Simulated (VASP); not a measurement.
# BaFeO3 (Pm-3m) in VASP: notebook

BaFeO3 is run at these levels: PBEsol+D3(BJ); tasks: single point, relaxation of cell and atoms.

Program: VASP 6.6.1. These are calculated values, not measurements. Logs are shortened: lines on timing, memory, paths and dates and some standing lists are left out, and cuts for length are marked.

**1. The cell of the first run**

It takes space group Pm-3m (No. 221, cubic). The conventional cell has a = 4.020 Å, b = 4.020 Å, c = 4.020 Å, α = 90.00°, β = 90.00°, γ = 90.00°. Within 3.7 Å of Ba (site symmetry m-3m) lie 12 O at 2.84 Å and 8 Fe at 3.48 Å. Fe (site symmetry m-3m) has 6 O at 2.01 Å within 2.7 Å. O (site symmetry 4/mmm) has 2 Fe at 2.01 Å within 2.7 Å.

**2. Single point, PBEsol+D3(BJ), collinear spin, ferromagnetic start**

Input file INCAR:

```
SYSTEM = BaFeO3
ALGO = Normal ; EDIFF = 1E-6
ENCUT = 600 ; GGA = PS
GGA_COMPAT = .FALSE. ; ISIF = 2
ISMEAR = 0 ; ISPIN = 2
IVDW = 12 ; LASPH = .TRUE.
LCHARG = .TRUE. ; LELF = .TRUE.
LMAXMIX = 4 ; LORBIT = 11
LREAL = .FALSE. ; LVHAR = .TRUE.
LWAVE = .FALSE. ; MAGMOM = 0 4 0 0 0
NBANDS = 30 ; NELM = 200
PREC = Accurate ; SIGMA = 0.1
```

Input file KPOINTS:

```
k-points
0
G
  4 4 4
  0 0 0
```

Input file POSCAR:

```
BaFeO3
1.0
    4.0200000000      0.0000000000      0.0000000000
    0.0000000000      4.0200000000      0.0000000000
    0.0000000000      0.0000000000      4.0200000000
Ba Fe O
1 1 3
Direct
    0.0000000000      0.0000000000      0.0000000000
    0.5000000000      0.5000000000      0.5000000000
    0.5000000000      0.5000000000      0.0000000000
    0.0000000000      0.5000000000      0.5000000000
    0.5000000000      0.0000000000      0.5000000000
```

Potentials or basis: VASP PAW PBE potentials, release 64 (Ba_sv, Fe, O).

Command:

```
> cat potpaw_PBE.64/Ba_sv/POTCAR potpaw_PBE.64/Fe/POTCAR potpaw_PBE.64/O/POTCAR > POTCAR
> mpirun -np 1 vasp_std > vasp.out
```

OUTCAR:

```text
SYSTEM = BaFeO3
   EDIFF = 1E-6
   ENCUT = 600
   GGA = PS
   ISIF = 2
   ISMEAR = 0
   ISPIN = 2
   IVDW = 12
   LASPH = .TRUE.
   LORBIT = 11
   LREAL = .FALSE.
   NELM = 200
   PREC = Accurate
 IVDW          = 12

 ion  position               nearest neighbor table
   1  0.000  0.000  0.000-   3 2.84   4 2.84   5 2.84   4 2.84   5 2.84   3 2.84   4 2.84   4 2.84
                             3 2.84   5 2.84   5 2.84   3 2.84   2 3.48   2 3.48   2 3.48   2 3.48
   2  0.500  0.500  0.500-   3 2.01   4 2.01   5 2.01   3 2.01   5 2.01   4 2.01   1 3.48   1 3.48
                             1 3.48   1 3.48   1 3.48   1 3.48   1 3.48   1 3.48
   3  0.500  0.500  0.000-   2 2.01   2 2.01   1 2.84   1 2.84   1 2.84   1 2.84
   4  0.000  0.500  0.500-   2 2.01   2 2.01   1 2.84   1 2.84   1 2.84   1 2.84
   5  0.500  0.000  0.500-   2 2.01   2 2.01   1 2.84   1 2.84   1 2.84   1 2.84

  LATTYP: Found a simple cubic cell.
 ALAT       =     4.0200000000

  Lattice vectors:

 A1 = (   4.0200000000,   0.0000000000,   0.0000000000)
 A2 = (   0.0000000000,   4.0200000000,   0.0000000000)
 A3 = (   0.0000000000,   0.0000000000,   4.0200000000)

Analysis of symmetry for initial positions (statically):
=====================================================================
 Subroutine PRICEL returns:
 Original cell was already a primitive cell.

 Routine SETGRP: Setting up the symmetry group for a
 simple cubic supercell.

 Subroutine GETGRP returns: Found 48 space group operations
 (whereof 48 operations were pure point group operations)
 out of a pool of 48 trial point group operations.

The static configuration has the point symmetry O_h .

Analysis of symmetry for dynamics (positions and initial velocities):
=====================================================================
 Subroutine PRICEL returns:
 Original cell was already a primitive cell.

 Routine SETGRP: Setting up the symmetry group for a
 simple cubic supercell.

 Subroutine GETGRP returns: Found 48 space group operations
 (whereof 48 operations were pure point group operations)
 out of a pool of 48 trial point group operations.

The dynamic configuration has the point symmetry O_h .

Analysis of structural, dynamic, and magnetic symmetry:
=====================================================================
 Subroutine PRICEL returns:
 Original cell was already a primitive cell.

 Routine SETGRP: Setting up the symmetry group for a
 simple cubic supercell.

 Subroutine GETGRP returns: Found 48 space group operations
 (whereof 48 operations were pure point group operations)
 out of a pool of 48 trial point group operations.

The overall configuration has the point symmetry O_h .
[... 122 lines left out ...]
 Gauss-broadening in eV      SIGMA  =   0.10
  energy-cutoff  :      600.00
  volume of cell :       64.96
 maximum number of plane-waves:      2178
   NGX = 17   NGY = 17   NGZ = 17

 number of electron      36.0000007 magnetization       3.5562930

 Free energy of the ion-electron system (eV)
  ---------------------------------------------------
  ext. energy  EPLUGINS =         0.00000000
  ---------------------------------------------------
  free energy    TOTEN  =       -36.31962452 eV

  energy without entropy =      -36.31012740  energy(sigma->0) =      -36.31487596

 E-fermi :   3.0154     XC(G=0): -11.3347

 val. band max:        2.6544586932   @ k =   0.5000   0.0000   0.0000
 cond. band min:       3.0712108430   @ k =   0.5000   0.2500   0.2500
 fundamental gap:      0.4167521498
 Fermi energy:         3.0154017685

 spin component 1

 k-point     1 :       0.0000    0.0000    0.0000
  band No.  band energies     occupation
      1     -22.3755      1.00000
      2     -14.9616      1.00000
      3     -13.9550      1.00000
      4     -13.9550      1.00000
      5      -7.5639      1.00000
      6      -7.5639      1.00000
[... 319 lines left out ...]
     29      17.0528      0.00000
     30      17.0528      0.00000
 Fermi energy:         3.0154017685

 spin component 2

 k-point     1 :       0.0000    0.0000    0.0000
  band No.  band energies     occupation
      1     -22.3583      1.00000
      2     -14.7092      1.00000
      3     -13.6640      1.00000
      4     -13.6640      1.00000
      5      -7.5356      1.00000
      6      -7.5356      1.00000
[... 319 lines left out ...]
     29      17.2468      0.00000
     30      17.2468      0.00000

------------------------ aborting loop because EDIFF is reached ----------------------------------------

 Edisp (eV)   -0.96803

 E8    (eV) :    -0.6604

  FORCE on cell =-STRESS in cart. coord.  units (eV):
  Direction    XX          YY          ZZ          XY          YZ          ZX
  --------------------------------------------------------------------------------------
  -------------------------------------------------------------------------------------
  Total      -5.77415    -5.77415    -5.77415     0.00000    -0.00000     0.00000
  in kB    -142.40344  -142.40344  -142.40344     0.00000    -0.00000     0.00000
  external pressure =     -142.40 kB  Pullay stress =        0.00 kB

 VOLUME and BASIS-vectors are now :
 -----------------------------------------------------------------------------
  energy-cutoff  :      600.00
  volume of cell :       64.96
      direct lattice vectors                 reciprocal lattice vectors
     4.020000000  0.000000000  0.000000000     0.248756219  0.000000000  0.000000000
     0.000000000  4.020000000  0.000000000     0.000000000  0.248756219  0.000000000
     0.000000000  0.000000000  4.020000000     0.000000000  0.000000000  0.248756219

 POSITION                                       TOTAL-FORCE (eV/Angst)
 -----------------------------------------------------------------------------------
      0.00000      0.00000      0.00000         0.000000      0.000000      0.000000
      2.01000      2.01000      2.01000         0.000000      0.000000      0.000000
      2.01000      2.01000      0.00000         0.000000      0.000000      0.000000
      0.00000      2.01000      2.01000         0.000000      0.000000      0.000000
      2.01000      0.00000      2.01000         0.000000      0.000000      0.000000
 -----------------------------------------------------------------------------------
    total drift:                                0.000000     -0.000000     -0.000000

  FREE ENERGIE OF THE ION-ELECTRON SYSTEM (eV)
  ---------------------------------------------------
  free  energy   TOTEN  =       -37.2876540052 eV

  energy  without entropy=      -37.2781568880  energy(sigma->0) =      -37.28290545

 total charge

# of ion       s       p       d       tot
------------------------------------------
    1        2.000   5.627   0.310   7.937
    2        0.373   0.533   5.920   6.825
    3        1.560   3.351   0.000   4.911
    4        1.560   3.351   0.000   4.911
    5        1.560   3.351   0.000   4.911
--------------------------------------------------
tot          7.053  16.211   6.230  29.494

 magnetization (x)

# of ion       s       p       d       tot
------------------------------------------
    1        0.002   0.009   0.006   0.017
    2        0.026   0.008   2.932   2.966
    3        0.010   0.126   0.000   0.136
    4        0.010   0.126   0.000   0.136
    5        0.010   0.126   0.000   0.136
--------------------------------------------------
tot          0.058   0.394   2.938   3.390
```

Run time: 89 s. Hardware: 1 thread of Intel Xeon 8259CL, shared host; peak memory 0.23 GiB.

What came out:

- Free energy: -37.2877 eV
- Pressure: -14.2 GPa
- Net moment: 3.56 μB per cell
- Site moments: Ba +0.02; Fe +2.97; O +0.14 μB
- Valence electrons inside the program's atomic spheres: Ba 7.94; Fe 6.83; O 4.91
- Dispersion energy per atom: -0.194 eV

Levels at points of the mesh, in eV from the Fermi level:
Spin up:
```
           k point  band 18  band 19  band 20  band 21  band 22  band 23
(0.00, 0.00, 0.00)    -1.99    -1.12    -1.12    -1.12     4.34     4.34
(0.50, 0.00, 0.00)    -1.80    -1.12    -1.12    -0.36     6.25     6.80
(0.50, 0.50, 0.00)    -1.56    -1.56    -1.06     1.70     7.04     7.36
(0.50, 0.50, 0.50)    -0.98    -0.98     1.71     1.71     5.86     5.86
```
Spin down:
```
           k point  band 13  band 14  band 15  band 16  band 17  band 18  band 19  band 20
(0.00, 0.00, 0.00)    -1.62    -0.85    -0.85    -0.85    -0.73    -0.73    -0.73     0.10
(0.50, 0.00, 0.00)    -2.57    -2.44    -1.56    -1.56    -0.68     0.11     0.69     0.69
(0.50, 0.50, 0.00)    -3.31    -1.48    -1.48    -0.67     0.59     0.59     0.72     0.75
(0.50, 0.50, 0.50)    -3.10    -0.58    -0.58    -0.58     1.03     1.03     1.03     3.40
```

Caveat: the k points lie up to 0.39 Å⁻¹ apart; the PAW data sets were made with another functional, which shifts forces and pressure a little; spin-orbit coupling is left out, which moves the levels of the heavy elements; a cell with one magnetic atom can't hold antiferromagnetic order, which such compounds often take; semilocal functionals often make such compounds metallic where correlation or magnetic order opens a gap, which also shifts bond lengths.

[end of part 1 of 2]
